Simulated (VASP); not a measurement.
# Cs2P3 (Fmmm) in VASP: relaxation of cell and atoms with r2SCAN

Aim: the relaxation of cell and atoms of Cs2P3 with r2SCAN.

All numbers are computed with VASP 6.6.1; they aren't measurements. Logs are shortened: lines on timing, memory, paths and dates and some standing lists are left out, and cuts for length are marked.

## (1) The cell of the first run

The structure is orthorhombic, space group Fmmm (No. 69). The conventional cell has a = 9.470 Å, b = 10.117 Å, c = 15.134 Å, α = 90.00°, β = 90.00°, γ = 90.00°. Cs (site symmetry 222) has 8 P at 3.74 to 3.83 Å and 8 Cs at 4.48 to 5.06 Å within 5.1 Å. Cs (site symmetry m2m) has 10 P at 3.60 to 3.76 Å and 7 Cs at 4.33 to 4.79 Å within 4.8 Å. P (site symmetry m) has 2 P at 2.15 Å within 2.8 Å. P (site symmetry mm2) has 2 P at 2.15 Å within 2.8 Å.

## (2) Relaxation of cell and atoms, r2SCAN

Input file POSCAR:

```
Cs2P3
1.0
    0.0000000000      5.0583629000      7.5670531000
    4.7352102000      0.0000000000      7.5670531000
    4.7352102000      5.0583629000      0.0000000000
Cs P
4 6
Direct
    0.7500000000      0.7500000000      0.7500000000
    0.2500000000      0.2500000000      0.2500000000
    0.2860186800      0.7139813200      0.2860186800
    0.7139813200      0.2860186800      0.7139813200
    0.1250512700      0.7330780900      0.8749487300
    0.2669219100      0.8749487300      0.7330780900
    0.8749487300      0.2669219100      0.1250512700
    0.7330780900      0.1250512700      0.2669219100
    0.8574794600      0.8574794600      0.1425205400
    0.1425205400      0.1425205400      0.8574794600
```

Input file INCAR.step1:

```
PREC = Accurate ; ENCUT = 600
ISMEAR = -1 ; SIGMA = 0.01
LREAL = F ; LASPH = T
NELM = 100 ; GGA = PE
ALGO = Normal ; EDIFF = 1E-4
LWAVE = T ; LCHARG = F
KPAR = 4
```

Input file INCAR.step2:

```
PREC = Accurate ; ENCUT = 600
EDIFF = 1E-6 ; ISMEAR = -1
SIGMA = 0.01 ; LREAL = F
LASPH = T ; NELM = 100
ALGO = Normal ; ISIF = 3
LWAVE = F ; LCHARG = F
METAGGA = R2SCAN ; LMIXTAU = T
IBRION = 2 ; NSW = 80
EDIFFG = -0.01 ; ISTART = 1
KPAR = 4
```

Input file KPOINTS:

```
Automatic mesh
0
Gamma
  4 4 4
```

Potentials or basis: VASP PAW PBE potentials, release 64 (Cs_sv, P).

Started as:

```
$ cat potpaw_PBE.64/Cs_sv/POTCAR potpaw_PBE.64/P/POTCAR > POTCAR
$ cp INCAR.step1 INCAR
$ mpirun -np 4 vasp_std > vasp.out
$ cp INCAR.step2 INCAR
$ mpirun -np 4 vasp_std > vasp.out
```

OUTCAR:

```text
PREC = Accurate
   ENCUT = 600
   EDIFF = 1E-6
   ISMEAR = -1
   LREAL = F
   LASPH = T
   NELM = 100
   ISIF = 3
   METAGGA = R2SCAN
   IBRION = 2
   NSW = 80
   EDIFFG = -0.01
   ISTART = 1

 ion  position               nearest neighbor table
   1  0.750  0.750  0.750-
   2  0.250  0.250  0.250-
   3  0.286  0.714  0.286-
   4  0.714  0.286  0.714-
   5  0.125  0.733  0.875-   6 2.15   9 2.15
   6  0.267  0.875  0.733-   5 2.15  10 2.15
   7  0.875  0.267  0.125-   8 2.15  10 2.15
   8  0.733  0.125  0.267-   7 2.15   9 2.15
   9  0.857  0.857  0.143-   5 2.15   8 2.15
  10  0.143  0.143  0.857-   6 2.15   7 2.15

  LATTYP: Found a face centered orthorhombic cell.
 ALAT       =     9.4704204000
 B/A-ratio  =     1.0682446367
 C/A-ratio  =     1.5980395337

  Lattice vectors:

 A1 = (   0.0000000000,   5.0583629000,   7.5670531000)
 A2 = (   4.7352102000,   0.0000000000,   7.5670531000)
 A3 = (   4.7352102000,   5.0583629000,   0.0000000000)

Analysis of symmetry for initial positions (statically):
=====================================================================
 Subroutine PRICEL returns:
 Original cell was already a primitive cell.

 Routine SETGRP: Setting up the symmetry group for a
 face centered orthorhombic supercell.

 Subroutine GETGRP returns: Found  8 space group operations
 (whereof  8 operations were pure point group operations)
 out of a pool of  8 trial point group operations.

The static configuration has the point symmetry D_2h.

Analysis of symmetry for dynamics (positions and initial velocities):
=====================================================================
 Subroutine PRICEL returns:
 Original cell was already a primitive cell.

 Routine SETGRP: Setting up the symmetry group for a
 face centered orthorhombic supercell.

 Subroutine GETGRP returns: Found  8 space group operations
 (whereof  8 operations were pure point group operations)
 out of a pool of  8 trial point group operations.

The dynamic configuration has the point symmetry D_2h.

 Subroutine INISYM returns: Found  8 space group operations
 (whereof  8 operations are pure point group operations),
 and found     1 'primitive' translations

----------------------------------------------------------------------------------------

                                     Primitive cell

  volume of cell :     362.4983

  direct lattice vectors                    reciprocal lattice vectors
[... 85 lines left out ...]
   NGXF,Y,Z  is equivalent  to a cutoff of  29.22, 26.82, 26.87 a.u.
 SYSTEM =  unknown system
   PREC   = accura    normal or accurate (medium, high low for compatibility)
   ISTART =      1    job   : 0-new  1-cont  2-samecut
   ICHARG =      0    charge: 1-file 2-atom 10-const
   ISPIN  =      1    spin polarized calculation?
   LNONCOLLINEAR =      F non collinear calculations
   LSORBIT =      F    spin-orbit coupling
   LASPH  =      T    aspherical Exc in radial PAW
   ENCUT  =  600.0 eV  44.10 Ry    6.64 a.u.  18.18 17.83 13.84*2*pi/ulx,y,z
   NELM   =    100;   NELMIN=  2; NELMDL=  0     # of ELM steps
   EDIFF  = 0.1E-05   stopping-criterion for ELM
   LREAL  =      F    real-space projection
   EDIFFG = -.1E-01   stopping-criterion for IOM
   NSW    =     80    number of steps for IOM
   IBRION =      2    ionic relax: 0-MD 1-quasi-New 2-CG
   NFREE  =      1    steps in history (QN), initial steepest desc. (CG)
   ISIF   =      3    stress and relaxation
   ISYM   =      2    0-nonsym 1-usesym 2-fastsym
   POTIM  = 0.5000    time-step for ionic-motion
   TEBEG  =    0.0;   TEEND  =   0.0 temperature during run
   PSTRESS=    0.0 pullay stress
   NELECT =      66.0000    total number of electrons
   NUPDOWN=      -1.0000    fix difference up-down
   EMIN   =  10.00;   EMAX   =-10.00  energy-range for DOS
   EFERMI =   0.00;   METHOD = LEGACY
   ISMEAR =    -1;   SIGMA  =   0.01  broadening in eV -4-tet -1-fermi 0-gaus
   EFERMI_NEDOS =   21; number of points for ismear=-14 and -15
   IALGO  =     38    algorithm
   IMIX   =      4    mixing-type and parameters
     AMIX     =   0.40;   BMIX     =  1.00
     AMIX_MAG =   1.60;   BMIX_MAG =  1.00
  volume/ion in A,a.u.               =      36.25       244.63
  Fermi-wavevector in a.u.,A,eV,Ry     =   0.927871  1.753421 11.713855  0.860944
  Thomas-Fermi vector in A             =   2.053987
   LORBIT       =      0    0 simple, 1 ext, 2 COOP (PROOUT), +10 PAW based schemes
   METAGGA = R2SCAN    functional components
   LHFCALC =     F    Hartree Fock is set to
   AEXX    =    0.0000 exact exchange contribution
   IVDW    =     0    specifies the selected vdW correction
   LEPSILON=     F    determine dielectric tensor
   LRPA    =     F    only Hartree local field effects (RPA)
 conjugate gradient relaxation of ions
 non-spin polarized calculation
  energy-cutoff  :      600.00
  volume of cell :      362.50
 maximum number of plane-waves:     12124
 NGX is ok and might be reduce to    80
   NGX = 37   NGY = 35   NGZ = 27

--------------------------------------- Ionic step        1  -------------------------------------------

 number of electron      65.9999997 magnetization

 Free energy of the ion-electron system (eV)
  ---------------------------------------------------
  ext. energy  EPLUGINS =         0.00000000
  ---------------------------------------------------
  free energy    TOTEN  =      -160.02185949 eV

  energy without entropy =     -160.02185949  energy(sigma->0) =     -160.02185949

------------------------ aborting loop because EDIFF is reached ----------------------------------------

  FORCE on cell =-STRESS in cart. coord.  units (eV):
  Direction    XX          YY          ZZ          XY          YZ          ZX
  --------------------------------------------------------------------------------------
  -------------------------------------------------------------------------------------
  Total        0.0915258     -0.0550426      0.1046043      0.0000000      0.0000000      0.0000000
  in kB        0.4045276     -0.2432783      0.4623324      0.0000000      0.0000000      0.0000000
  external PRESSURE =       0.2078605 kB  Pullay stress =       0.0000000 kB
[... 251 lines left out ...]
--------------------------------------- Ionic step        7  -------------------------------------------

 number of electron      65.9999998 magnetization

 Free energy of the ion-electron system (eV)
  ---------------------------------------------------
  ext. energy  EPLUGINS =         0.00000000
  ---------------------------------------------------
  free energy    TOTEN  =      -160.02249755 eV

  energy without entropy =     -160.02249755  energy(sigma->0) =     -160.02249755

 E-fermi :   2.8653     XC(G=0):  -8.2026

 val. band max:        2.6348456129   @ k =   0.5000   0.0000   0.5000
 cond. band min:       3.7210027096   @ k =   0.5000   0.0000   0.5000
 fundamental gap:      1.0861570968
 Fermi energy:         2.8653253229

 k-point     1 :       0.0000    0.0000    0.0000
  band No.  band energies     occupation
      1     -20.6638      2.00000
      2     -20.6386      2.00000
      3     -20.3216      2.00000
      4     -20.2834      2.00000
      5     -11.3834      2.00000
      6     -10.1183      2.00000
[... 782 lines left out ...]
  FREE ENERGIE OF THE ION-ELECTRON SYSTEM (eV)
  ---------------------------------------------------
  free  energy   TOTEN  =      -160.0224975471 eV

  energy  without entropy=     -160.0224975471  energy(sigma->0) =     -160.02249755

 reached required accuracy - stopping structural energy minimisation
```

Run time: 23 min. Hardware: 4 MPI ranks of AMD EPYC 9R45 (Zen 5), shared host; peak memory 0.93 GiB.

Results:

```yaml
Free_energy: -160.0225 eV
Relaxed_volume: 36.35 Å³/atom
Relaxed_cell: a = 9.110 Å, b = 8.944 Å, c = 6.931 Å, α = 68.69°, β = 66.17°, γ = 45.14°
Space_group_after_relaxing_to_0.1_Å: Fmmm (No. 69)
Energy_gained_by_relaxing: 0.1 meV/atom
Ionic_steps: 7
Pressure_after_relaxing: 0.0 GPa
Largest_force_after_relaxing: 0.008 eV/Å
Band_gap_on_the_k_mesh: 1.09 eV
```

Forces in eV/Å, atoms in the order of the input:
```
Cs   0.000  0.000  0.000
Cs   0.000  0.000  0.000
Cs   0.000  0.008  0.000
Cs   0.000 -0.008  0.000
P   -0.003  0.000 -0.003
P   -0.003  0.000  0.003
P    0.003  0.000  0.003
P    0.003  0.000 -0.003
P    0.000  0.000  0.000
P    0.000  0.000  0.000
```

Step by step:
```csv
step,energy change (eV),largest force (eV/Å),pressure (GPa),volume (Å³)
1,0.0000,0.0217,0.02,362.50
2,-0.0002,0.0220,0.01,362.75
3,-0.0004,0.0296,-0.02,363.34
4,-0.0006,0.0146,0.00,363.31
5,-0.0006,0.0045,0.02,363.29
6,-0.0006,0.0061,0.02,363.28
7,-0.0006,0.0079,0.02,363.45
```

Final structure:
```
Cs P
1.0
     0.00000    5.05070    7.58128
     4.74594    0.00000    7.58128
     4.74594    5.05070    0.00000
Cs P
4 6
Direct
  0.75000 0.75000 0.75000
  0.25000 0.25000 0.25000
  0.28565 0.71435 0.28565
  0.71435 0.28565 0.71435
  0.12455 0.73390 0.87545
  0.26610 0.87545 0.73390
  0.87545 0.26610 0.12455
  0.73390 0.12455 0.26610
  0.85761 0.85761 0.14239
  0.14239 0.14239 0.85761
```

Caveat: the PAW data sets were made with another functional, which shifts forces and pressure a little; spin-orbit coupling is left out, which moves the levels of the heavy elements. A k mesh can miss the band edges.
